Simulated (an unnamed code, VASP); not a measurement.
**ZrB2 in two plane-wave programs**

Aim: how closely do two programs agree when they are given the same cell, functional and k mesh?

Program: the unnamed code. Level of theory: plane waves, with VASP 6.6.1 beside it; single point at PBE. Results are calculated unless marked as measured.

**1. Starting point**

Symmetry: P6/mmm, No. 191, hexagonal system. The conventional cell has a = 3.175 Å, b = 3.175 Å, c = 3.538 Å, α = 90.00°, β = 90.00°, γ = 120.00°. Nearest to Zr lie 12 B at 2.55 Å. Nearest to B lie 3 B at 1.83 Å and 6 Zr at 2.55 Å. Farther neighbours are not listed.

**2. VASP: single point, PBE**

A single point gives forces, pressure and levels at one fixed geometry, so differences don't come from the geometry; what else differs is listed under the comparison.

Lines of VASP's logs that name or quote its potential files are left out.

The input, INCAR:

```
SYSTEM = ZrB2
PREC = Normal
ENCUT = 320
EDIFF = 1E-05
NELM = 120
ISMEAR = 1
SIGMA = 0.2
LREAL = Auto
ALGO = Fast
GGA = PE
NBANDS = 136
LASPH = .TRUE.
LORBIT = 11
LWAVE = .FALSE.
LCHARG = .FALSE.
KPAR = 4
```

The input, POSCAR:

```
ZrB2
1.0
   -4.7621036149      2.7494018040      3.5383602778
    4.7621036149     -2.7494018040      3.5383602778
    4.7621036151      8.2482054120    -10.6150808334
Zr B
12 24
Direct
    0.0000000000      0.0000000000      0.0000000000
    0.5000000000      0.5000000000      0.0000000000
    0.5000000000      0.0000000000      0.1666666667
    0.0000000000      0.5000000000      0.1666666667
    0.0000000000      0.0000000000      0.3333333333
    0.5000000000      0.5000000000      0.3333333333
    0.5000000000      0.0000000000      0.5000000000
    0.0000000000      0.5000000000      0.5000000000
    0.0000000000      0.0000000000      0.6666666667
    0.5000000000      0.5000000000      0.6666666667
    0.5000000000      0.0000000000      0.8333333333
    0.0000000000      0.5000000000      0.8333333333
    0.4166666667      0.5833333334      0.1666666667
    0.9166666667      0.0833333334      0.1666666667
    0.9166666667      0.5833333334      0.3333333333
    0.4166666666      0.0833333333      0.3333333333
    0.4166666667      0.5833333334      0.5000000000
    0.9166666667      0.0833333334      0.5000000000
    0.9166666667      0.5833333334      0.6666666667
    0.4166666667      0.0833333334      0.6666666667
    0.4166666667      0.5833333334      0.8333333333
    0.9166666666      0.0833333334      0.8333333333
    0.9166666666      0.5833333334      0.0000000000
    0.4166666666      0.0833333334      0.0000000000
    0.5833333333      0.4166666666      0.1666666667
    0.0833333334      0.9166666667      0.1666666667
    0.0833333334      0.4166666666      0.3333333333
    0.5833333334      0.9166666666      0.3333333333
    0.5833333334      0.4166666667      0.5000000000
    0.0833333334      0.9166666666      0.5000000000
    0.0833333334      0.4166666667      0.6666666667
    0.5833333334      0.9166666667      0.6666666667
    0.5833333333      0.4166666666      0.8333333333
    0.0833333334      0.9166666667      0.8333333333
    0.0833333334      0.4166666666      0.0000000000
    0.5833333333      0.9166666666      0.0000000000
```

The input, KPOINTS:

```
Automatic mesh
0
Gamma
5 5 5
0 0 0
```

Potentials, in the order of the species: Zr_sv and B (PBE family, release 64).

On the command line:

```bash
> mpirun -np 4 vasp_std
```

Numbers of over 12 decimals in the logs are rounded to 6 here.

Output:

```text
[banner, memory and clock lines left out]
running    4 mpi-ranks, on    1 nodes
[...]
LDA part: xc-table for (Slater+PW92), standard interpolation
 POSCAR, INCAR and KPOINTS ok, starting setup
[...]
entering main loop
       N       E                     dE             d eps       ncg     rms          rms(c)
DAV:   1     0.134466139460E+04    0.13447E+04   -0.83798E+04  7344   0.110E+03
DAV:   2    -0.193593143858E+03   -0.15383E+04   -0.14849E+04  8592   0.356E+02
DAV:   3    -0.321650061029E+03   -0.12806E+03   -0.12686E+03 10904   0.840E+01
DAV:   4    -0.331219002336E+03   -0.95689E+01   -0.95542E+01 10896   0.194E+01
[...]
RMM:  15    -0.299628999476E+03    0.23085E-02   -0.16313E-02 11124   0.312E-01    0.787E-02
RMM:  16    -0.299629468469E+03   -0.46899E-03   -0.56130E-03 12035   0.144E-01    0.495E-02
RMM:  17    -0.299629616168E+03   -0.14770E-03   -0.20608E-03 12172   0.665E-02    0.298E-02
WARNING in EDDRMM: call to ZHEGV failed, returncode =   6  3    115
RMM:  18    -0.299629706391E+03   -0.90222E-04   -0.10872E-03 11454   0.429E-02    0.194E-02
RMM:  19    -0.299629764362E+03   -0.57972E-04   -0.68370E-04  9853   0.290E-02    0.818E-03
RMM:  20    -0.299629804719E+03   -0.40357E-04   -0.45586E-04  8302   0.209E-02    0.405E-03
RMM:  21    -0.299629833875E+03   -0.29156E-04   -0.33597E-04  7764   0.172E-02    0.282E-03
RMM:  22    -0.299629855596E+03   -0.21720E-04   -0.25763E-04  7506   0.151E-02    0.187E-03
RMM:  23    -0.299629872227E+03   -0.16631E-04   -0.19730E-04  6682   0.129E-02    0.304E-03
RMM:  24    -0.299629885010E+03   -0.12783E-04   -0.15833E-04  6463   0.119E-02    0.139E-03
WARNING in EDDRMM: call to ZHEGV failed, returncode =   6  3     71
WARNING in EDDRMM: call to ZHEGV failed, returncode =   6  3     95
RMM:  25    -0.299629895360E+03   -0.10349E-04   -0.12464E-04  5778   0.107E-02    0.115E-03
RMM:  26    -0.299629902955E+03   -0.75953E-05   -0.96805E-05  5345   0.998E-03
   1 F= -.29962990E+03 E0= -.29963248E+03  d E =0.773241E-02
```

OUTCAR, selected parts (step 2):

```text
  Total       -3.6720103     -3.5662540     -2.3119841      0.0915876      0.0000000     -0.0000000
  in kB      -15.8739635    -15.4167833     -9.9946209      0.3959297      0.0000000     -0.0000000
  external PRESSURE =     -13.7617892 kB  Pullay stress =       0.0000000 kB

 POSITION                                       TOTAL-FORCE (eV/Angst)
 -----------------------------------------------------------------------------------
      0.00000      0.00000      0.00000        -0.000000      0.000000     -0.000000
      0.00000      0.00000      3.53836        -0.000000      0.000000     -0.000000
     -1.58737      2.74940     -0.00000        -0.000000      0.000000     -0.000000
      3.17474      0.00000     -0.00000        -0.000000      0.000000     -0.000000
      1.58737      2.74940     -3.53836        -0.000000      0.000000     -0.000000
      1.58737      2.74940      0.00000        -0.000000      0.000000     -0.000000
      0.00000      5.49880     -3.53836        -0.000000      0.000000     -0.000000
      4.76210      2.74940     -3.53836        -0.000000      0.000000     -0.000000
      3.17474      5.49880     -7.07672        -0.000000      0.000000     -0.000000
      3.17474      5.49880     -3.53836        -0.000000      0.000000     -0.000000
      1.58737      8.24821     -7.07672        -0.000000      0.000000     -0.000000
      6.34947      5.49880     -7.07672        -0.000000      0.000000     -0.000000
      1.58737      0.91647      1.76918        -0.012264      0.007081      0.000000
     -3.17474      3.66587      1.76918        -0.012264      0.007081      0.000000
[...]
-----------------------------------------------------------------------------------
    total drift:                                0.000000     -0.000000     -0.000000

  FREE ENERGIE OF THE ION-ELECTRON SYSTEM (eV)
  ---------------------------------------------------
  free  energy   TOTEN  =      -299.6299029551 eV

  energy  without entropy=     -299.6376353636  energy(sigma->0) =     -299.63248042

[... 2 further parts left out ...]
[key lines of the parts left out:]
E-fermi :  10.5183
```

The run ends at a pressure of -1.38 GPa, with forces up to 0.014 eV/Å.

**3. The unnamed code: single point, PBE**

The unnamed code runs on its default PAW (the set named soft_2) files.

The same cell, functional, mesh and smearing now go to the unnamed code, which takes its cutoff from its data sets.

The input, input.yaml:

```yaml
crystal:
  lattice:
    - [-4.7621036149, 2.749401804, 3.5383602778]
    - [4.7621036149, -2.749401804, 3.5383602778]
    - [4.7621036151, 8.248205412, -10.6150808334]
  atoms:
    - { symbol: Zr, position: [0.0, 0.0, 0.0] }
    - { symbol: Zr, position: [0.5, 0.5, 0.0] }
    - { symbol: Zr, position: [0.5, 0.0, 0.1666666667] }
    - { symbol: Zr, position: [0.0, 0.5, 0.1666666667] }
    - { symbol: Zr, position: [0.0, 0.0, 0.3333333333] }
    - { symbol: Zr, position: [0.5, 0.5, 0.3333333333] }
    - { symbol: Zr, position: [0.5, 0.0, 0.5] }
    - { symbol: Zr, position: [0.0, 0.5, 0.5] }
    - { symbol: Zr, position: [0.0, 0.0, 0.6666666667] }
    - { symbol: Zr, position: [0.5, 0.5, 0.6666666667] }
    - { symbol: Zr, position: [0.5, 0.0, 0.8333333333] }
    - { symbol: Zr, position: [0.0, 0.5, 0.8333333333] }
    - { symbol: B, position: [0.4166666667, 0.5833333334, 0.1666666667] }
    - { symbol: B, position: [0.9166666667, 0.0833333334, 0.1666666667] }
    - { symbol: B, position: [0.9166666667, 0.5833333334, 0.3333333333] }
    - { symbol: B, position: [0.4166666666, 0.0833333333, 0.3333333333] }
    - { symbol: B, position: [0.4166666667, 0.5833333334, 0.5] }
    - { symbol: B, position: [0.9166666667, 0.0833333334, 0.5] }
    - { symbol: B, position: [0.9166666667, 0.5833333334, 0.6666666667] }
    - { symbol: B, position: [0.4166666667, 0.0833333334, 0.6666666667] }
    - { symbol: B, position: [0.4166666667, 0.5833333334, 0.8333333333] }
    - { symbol: B, position: [0.9166666666, 0.0833333334, 0.8333333333] }
    - { symbol: B, position: [0.9166666666, 0.5833333334, 0.0] }
    - { symbol: B, position: [0.4166666666, 0.0833333334, 0.0] }
    - { symbol: B, position: [0.5833333333, 0.4166666666, 0.1666666667] }
    - { symbol: B, position: [0.0833333334, 0.9166666667, 0.1666666667] }
    - { symbol: B, position: [0.0833333334, 0.4166666666, 0.3333333333] }
    - { symbol: B, position: [0.5833333334, 0.9166666666, 0.3333333333] }
    - { symbol: B, position: [0.5833333334, 0.4166666667, 0.5] }
    - { symbol: B, position: [0.0833333334, 0.9166666666, 0.5] }
    - { symbol: B, position: [0.0833333334, 0.4166666667, 0.6666666667] }
    - { symbol: B, position: [0.5833333334, 0.9166666667, 0.6666666667] }
    - { symbol: B, position: [0.5833333333, 0.4166666666, 0.8333333333] }
    - { symbol: B, position: [0.0833333334, 0.9166666667, 0.8333333333] }
    - { symbol: B, position: [0.0833333334, 0.4166666666, 0.0] }
    - { symbol: B, position: [0.5833333333, 0.9166666666, 0.0] }
hamiltonian:
  xc: pbe
  pseudopotentials: { kind: paw }
kpoints:
  mp_grid: { grid: [5, 5, 5] }
scf:
  occupations: { method: methfessel_paxton, width: 0.2 }
  n_extra_bands: 13
output:
  forces: true
  stress: true
  eigenvalues: true
```

On the command line:

```bash
> dft run input.yaml --threads 8 --pin off --max-ram 18432MiB --backend cpu --events-out ev --progress --plain --runs-dir out
```

Output:

```text
scf.n_extra_bands = 13 over 108 filled bands (N_el = 216.0): the run solves 121 bands
Engine: dft, aarch64-unknown-linux-gnu
Pseudopotentials: kind: paw
Pseudopotential: Zr, paw, valence charge 12, recommended cutoff 420 eV (normal), Zr.paw
Pseudopotential: B, paw, valence charge 3, recommended cutoff 420 eV (normal), B.paw
Functional definition: PBE
  parameter kappa = 0.804
  parameter beta = 0.066725
  exchange = pbe_x(kappa = kappa, mu = beta*pi^2/3)
  correlation = pbe_c(beta = beta)
Crystal: 36 atoms, lattice volume = 370.620 Å³
Basis set: ecut = 420 eV, 7183 PW (Γ), exchange–correlation on 90×90×192 points (8 copies of the dense FFT grid, shifted against one another)
Bands: 121, of which v1, the nominal top of the filled ones, is band 108 counted from 1 (107 counted from 0)
Symmetry: 96 space group operations
Space group: P6/mmm (ITA 191), of the structure as read, at distance tolerance 7.2e-5 Å
k-points: 27 of 125
Non-local potential: Zr, projectors of the file, l = 0: 3, l = 1: 2, l = 2: 2, l = 3: 2
Non-local potential: B, projectors of the file, l = 0: 2, l = 1: 2, l = 2: 1
PAW form: soft (Blöchl's): semilocal exchange-correlation on the pseudo side does not see the compensation charge
PAW one-centre angular grid: Zr, 590 points (default); XC on 64 Gauss nodes
PAW one-centre angular grid: B, 110 points (default); XC on 64 Gauss nodes
Initial density: superposition of atomic densities (neutral atoms: chi_scale 0, normalization atom), corrected by the library's trained network
Initial wavefunctions: pseudopotential atomic-orbital guess
Functional: x = pbe(κ = 0.804, μ = 0.219515), c = pbe(β = 0.066725)
SCF iter   1: F=—  HF=-53984.678076 eV  |F-HF|=—  |Δ(HF+E_count)|=         —  Δρ=1.52e-3  dr2=8.37e-3  ethr=1.77e-3  ⟨swp⟩=4.5  Hψ=13198  notcnv=0
preconditioner: auto → Kerker (q_TF=auto, 2.494 Å⁻¹)  [metal: Δε(μ)=0.060 eV  Ē_g=6.723 eV  σ=0.200 eV  W_gap=0.25  n_scr=96 (ndim 8)  ℏωp=21.1 eV  f_vac=0.000  D(μ)=2.32/eV (n_scr^D=2)]
SCF iter   2: F=—  HF=-53984.671813 eV  |F-HF|=—  |Δ(HF+E_count)|=   6.26e-3  S|Δr|=    0.00e0  Δρ=8.10e-4  dr2=2.22e-3  ethr=3.87e-6  ⟨swp⟩=2.0  Hψ=6746  notcnv=0  defer=1
SCF iter   3: F=—  HF=-53984.672013 eV  |F-HF|=—  |Δ(HF+E_count)|=   1.99e-4  S|Δr|=    0.00e0  Δρ=1.37e-4  dr2=6.38e-5  ethr=1.03e-6  ⟨swp⟩=2.0  Hψ=4817  notcnv=0  defer=1
SCF iter   4: F=—  HF=-53984.671915 eV  |F-HF|=—  |Δ(HF+E_count)|=   9.78e-5  S|Δr|=    0.00e0  Δρ=3.35e-5  dr2=4.79e-6  ethr=2.95e-8  ⟨swp⟩=2.0  Hψ=5782  notcnv=0  defer=1
SCF iter   5: F=—  HF=-53984.671914 eV  |F-HF|=—  |Δ(HF+E_count)|=   1.17e-6  S|Δr|=    0.00e0  Δρ=1.35e-5  dr2=4.04e-7  ethr=2.22e-9  ⟨swp⟩=2.0  Hψ=4579  notcnv=0  defer=1
SCF iter   6: F=-53984.671914 eV  HF=-53984.671914 eV  |F-HF|=1.69e-9  |Δ(HF+E_count)|=   4.83e-8  S|Δr|=    0.00e0  Δρ=1.76e-6  dr2=7.79e-9  ethr=4.63e-11  ⟨swp⟩=8.6  Hψ=11623  notcnv=0
SCF 1 converged in 6 iterations: F = -53984.671914 eV  dr2 = 7.79e-9
  greatest PAW one-centre occupation: 0.996 electrons in one spin orbital (limit 2), on the Zr atom at site 11 (counted from 0), in its partial waves of l = 0
SCF converged after 6 iterations
Stability not checked: this state was not tested for a lower state beside it, because cold or Methfessel-Paxton smearing, or corrected tetrahedra, fill the levels in a way that the test cannot read (fill_not_monotonic; see scf.lower_state_search)
Free energy (F): -53984.671914 eV
Harris-Foulkes:  -53984.671914 eV  (|F-HF|=1.69e-9)
Internal energy: -53984.679685 eV  (E = F + TS)
E sigma→0 (E₀):  -53984.673857 eV
Entropy (-TS):   0.007771 eV (0.216 meV/atom)
Fermi energy:    15.759041 eV
--- Per-component energies (eV) ---
  E_band       = -319.027196
  E_kinetic    = 5217.207001
  E_local      = -6705.420996  (includes V_loc(G=0)·N_el)
  E_nonlocal   = 1206.451062
  E_hartree    = 2119.985074
  E_xc         = -2745.879151
  E_vxc        = -3254.114084  (∫ρ·V_xc dr)
  E_paw        = -37330.456513  (= ΣΔE_a)
  E_vpaw       = -1023.119976  (= ΣTr[D̂ρ^β])
  E_aug_tail   = 0.000194  (compensation charges beyond the density's cutoff)
  E_ewald      = -15746.566357
  E_smearing   = 0.007771  (= −TS)
  E_closure    = -0.000000  (closes the sum)
  Σ components = -53984.671914   (vs F -53984.671914, Δ=0.00e0)
--- Forces (eV/Å), atoms counted from 1 ---
  atom   1  Zr     0.00000000    -0.00000000    -0.00000000
  atom   2  Zr     0.00000000     0.00000000     0.00000000
  atom   3  Zr     0.00000000     0.00000000    -0.00000000
  atom   4  Zr     0.00000000    -0.00000000     0.00000000
  atom   5  Zr     0.00000000     0.00000000     0.00000000
  atom   6  Zr    -0.00000000     0.00000000     0.00000000
  atom   7  Zr     0.00000000     0.00000000     0.00000000
  atom   8  Zr     0.00000000     0.00000000     0.00000000
  atom   9  Zr    -0.00000000    -0.00000000    -0.00000000
  atom  10  Zr    -0.00000000    -0.00000000    -0.00000000
  atom  11  Zr     0.00000000    -0.00000000     0.00000000
  atom  12  Zr     0.00000000     0.00000000     0.00000000
  atom  13  B     -0.01257110     0.00725793    -0.00000000
  atom  14  B     -0.01257110     0.00725793    -0.00000000
  atom  15  B     -0.01257110     0.00725793    -0.00000000
  atom  16  B     -0.01257110     0.00725793     0.00000000
  atom  17  B     -0.01257110     0.00725793    -0.00000000
  atom  18  B     -0.01257110     0.00725793    -0.00000000
  atom  19  B     -0.01257110     0.00725793    -0.00000000
  atom  20  B     -0.01257110     0.00725793    -0.00000000
  atom  21  B     -0.01257110     0.00725793    -0.00000000
  atom  22  B     -0.01257110     0.00725793    -0.00000000
  atom  23  B     -0.01257110     0.00725793    -0.00000000
  atom  24  B     -0.01257110     0.00725793    -0.00000000
[...]
atom  29  B      0.01257110    -0.00725793     0.00000000
  atom  30  B      0.01257110    -0.00725793     0.00000000
  atom  31  B      0.01257110    -0.00725793    -0.00000000
  atom  32  B      0.01257110    -0.00725793     0.00000000
  atom  33  B      0.01257110    -0.00725793     0.00000000
  atom  34  B      0.01257110    -0.00725793    -0.00000000
  atom  35  B      0.01257110    -0.00725793     0.00000000
  atom  36  B      0.01257110    -0.00725793     0.00000000
  max |Σ_I F_I| component: 7.63e-17 eV/Å
--- Stress (GPa, compression-positive) ---
       -0.512807       0.043015       0.000000
        0.043015      -0.463137      -0.000000
        0.000000      -0.000000      -0.041660
  P = ⅓ Tr σ = -0.3392 GPa (-3.392 kbar)
--- Band table (eV; the first three rows and the last of 27) ---
  k-point 0: bands = [... 104 lower, 13.7733, 13.7733, 14.6143, 14.6143, 17.1024, 17.1024, 17.1556, 17.1556, ... 9 higher]
  k-point 1: bands = [... 104 lower, 13.9927, 13.9927, 14.1246, 15.1839, 16.2447, 16.4764, 16.7663, 16.8670, ... 9 higher]
  k-point 2: bands = [... 104 lower, 14.5685, 14.6060, 14.7266, 15.3977, 15.4922, 15.6780, 15.8219, 16.5014, ... 9 higher]
  k-point 26: bands = [... 104 lower, 14.3032, 14.6657, 15.1836, 16.2300, 16.2447, 16.5342, 16.5351, 16.5914, ... 9 higher]
```

The job ended after 18 s (8 threads of Arm Neoverse N1, shared host; peak memory 2.9 GiB).

Reading the cycles: dr2 is the Hartree energy of the density residual (eV), the measure of convergence; HF is the Harris–Foulkes estimate of the energy, which meets the free energy F at convergence.

The run ends at a pressure of -0.34 GPa, with forces up to 0.015 eV/Å.

**4. Side by side**

Known differences besides the potentials themselves: the cutoff is 420 eV in the unnamed code and 320 eV in VASP (PREC = Normal, projectors in real space). Total energies have different zeros and are not compared.

The two programs side by side:

| quantity | unnamed code | VASP | difference |
| --- | --- | --- | --- |
| pressure (GPa) | -0.34 | -1.38 | +1.04 |
| pressure without the unnamed code's Pulay correction (GPa) | -0.53 | -1.38 | +0.84 |

The unnamed code's pressure holds a Pulay correction of 0.19 GPa; VASP's holds none.

**5. Further runs**

Further runs change the set-up of one program: the unnamed code's method, potentials or start, or VASP's data sets, cutoff or form of LDA. The table gives the unnamed code less VASP for each quantity, since a change that brings one quantity closer may part another.

| run | r.m.s. force difference (meV/Å) | pressure (GPa) |
| --- | --- | --- |
| as above | 0.17 | 1.0 |
| unnamed code's larger PAW set (cutoff 760 eV) | 0.18 | 1.1 |

The further unnamed-code run took 57 s on 8 threads of Arm Neoverse N1, shared host.

**6. Results**

```
difference in pressure (single point, PBE) : 1.0 GPa
```

What this shows: The difference in pressure is 1.0 GPa (single point, PBE), at about the 1 GPa picked in this series as the mark of a large difference. For single point, PBE, no further run moves any of the tabulated differences by more than a quarter of its size. 1 further run of this series is not shown here. Such differences can come from data sets, numerical settings and the points named under the comparisons, not from the functional's error against experiment.

[Lines on the potential files, build, host, timing and source positions are cut from VASP's logs without a mark.]

[Logs are printed without paths, hosts, clocks, repeated set-up lines and the standing remarks that a program may print on its own settings, such as how far it seeks lower states.]

[Hosts, paths, dates, database ids (printed as entryN), source tags and the programs' standing remarks are cut or masked in the printed files.]
